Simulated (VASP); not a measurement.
LaSi3Ru:

```
CELL_PARAMETERS angstrom
-2.13273 2.13273 4.98223
2.13273 -2.13273 4.98223
2.13273 2.13273 -4.98223
ATOMIC_POSITIONS crystal
La 0.99929 0.99929 0.00000
Si 0.41773 0.41773 0.00000
Si 0.26066 0.76066 0.50000
Si 0.76066 0.26066 0.50000
Ru 0.65565 0.65565 0.00000
```

The cell is a database's computed one.

* Program: VASP 6.6.1
* Task: relaxation of cell and atoms
* Functional: AM05
* Potentials or basis: VASP PAW PBE potentials, release 64 (La, Si, Ru_pv)
* Cutoff: 600 eV
* k mesh: 12 × 12 × 12
* Occupations: methfessel-paxton, width 0.1 eV
* Spin: no spin polarisation

At the start: pressure -3.7 GPa; volume 18.13 Å³/atom.

Q: How do energy, volume and symmetry change on relaxing?

A: Over 8 steps the energy falls by 6.3 meV/atom and the volume is 17.60 Å³/atom (-2.9 %); space group I4mm (No. 107, to 0.05 Å).

Step by step:
| step | energy change (eV) | largest force (eV/Å) | pressure (GPa) | volume (Å³) |
| --- | --- | --- | --- | --- |
| 1 | 0.0000 | 0.0927 | -3.68 | 90.65 |
| 2 | 0.0126 | 0.2874 | 4.90 | 85.29 |
| 3 | -0.0297 | 0.1351 | -0.02 | 88.15 |
| 4 | -0.0297 | 0.1374 | 0.05 | 88.10 |
| 5 | -0.0311 | 0.0391 | 0.06 | 88.01 |
| 6 | -0.0314 | 0.0394 | 0.05 | 87.96 |
| 7 | -0.0314 | 0.0074 | -0.06 | 88.02 |
| 8 | -0.0314 | 0.0055 | -0.03 | 88.01 |

Final structure:
```
CELL_PARAMETERS angstrom
-2.10776 2.10776 4.95251
2.10776 -2.10776 4.95251
2.10776 2.10776 -4.95251
ATOMIC_POSITIONS crystal
La 0.99920 0.99920 0.00000
Si 0.41753 0.41753 0.00000
Si 0.26126 0.76126 0.50000
Si 0.76126 0.26126 0.50000
Ru 0.65475 0.65475 0.00000
```

Caveat: the PAW data sets were made with another functional, which shifts forces and pressure a little.

Run time: the AM05 cell relaxation behind this (5 atoms in its input) took 15 min of wall time on 2 MPI ranks of Intel Xeon 6975P-C (Granite Rapids). Launch command: `mpirun -np 2 vasp_std > vasp.out`. The host was shared with other jobs, which can slow a run.
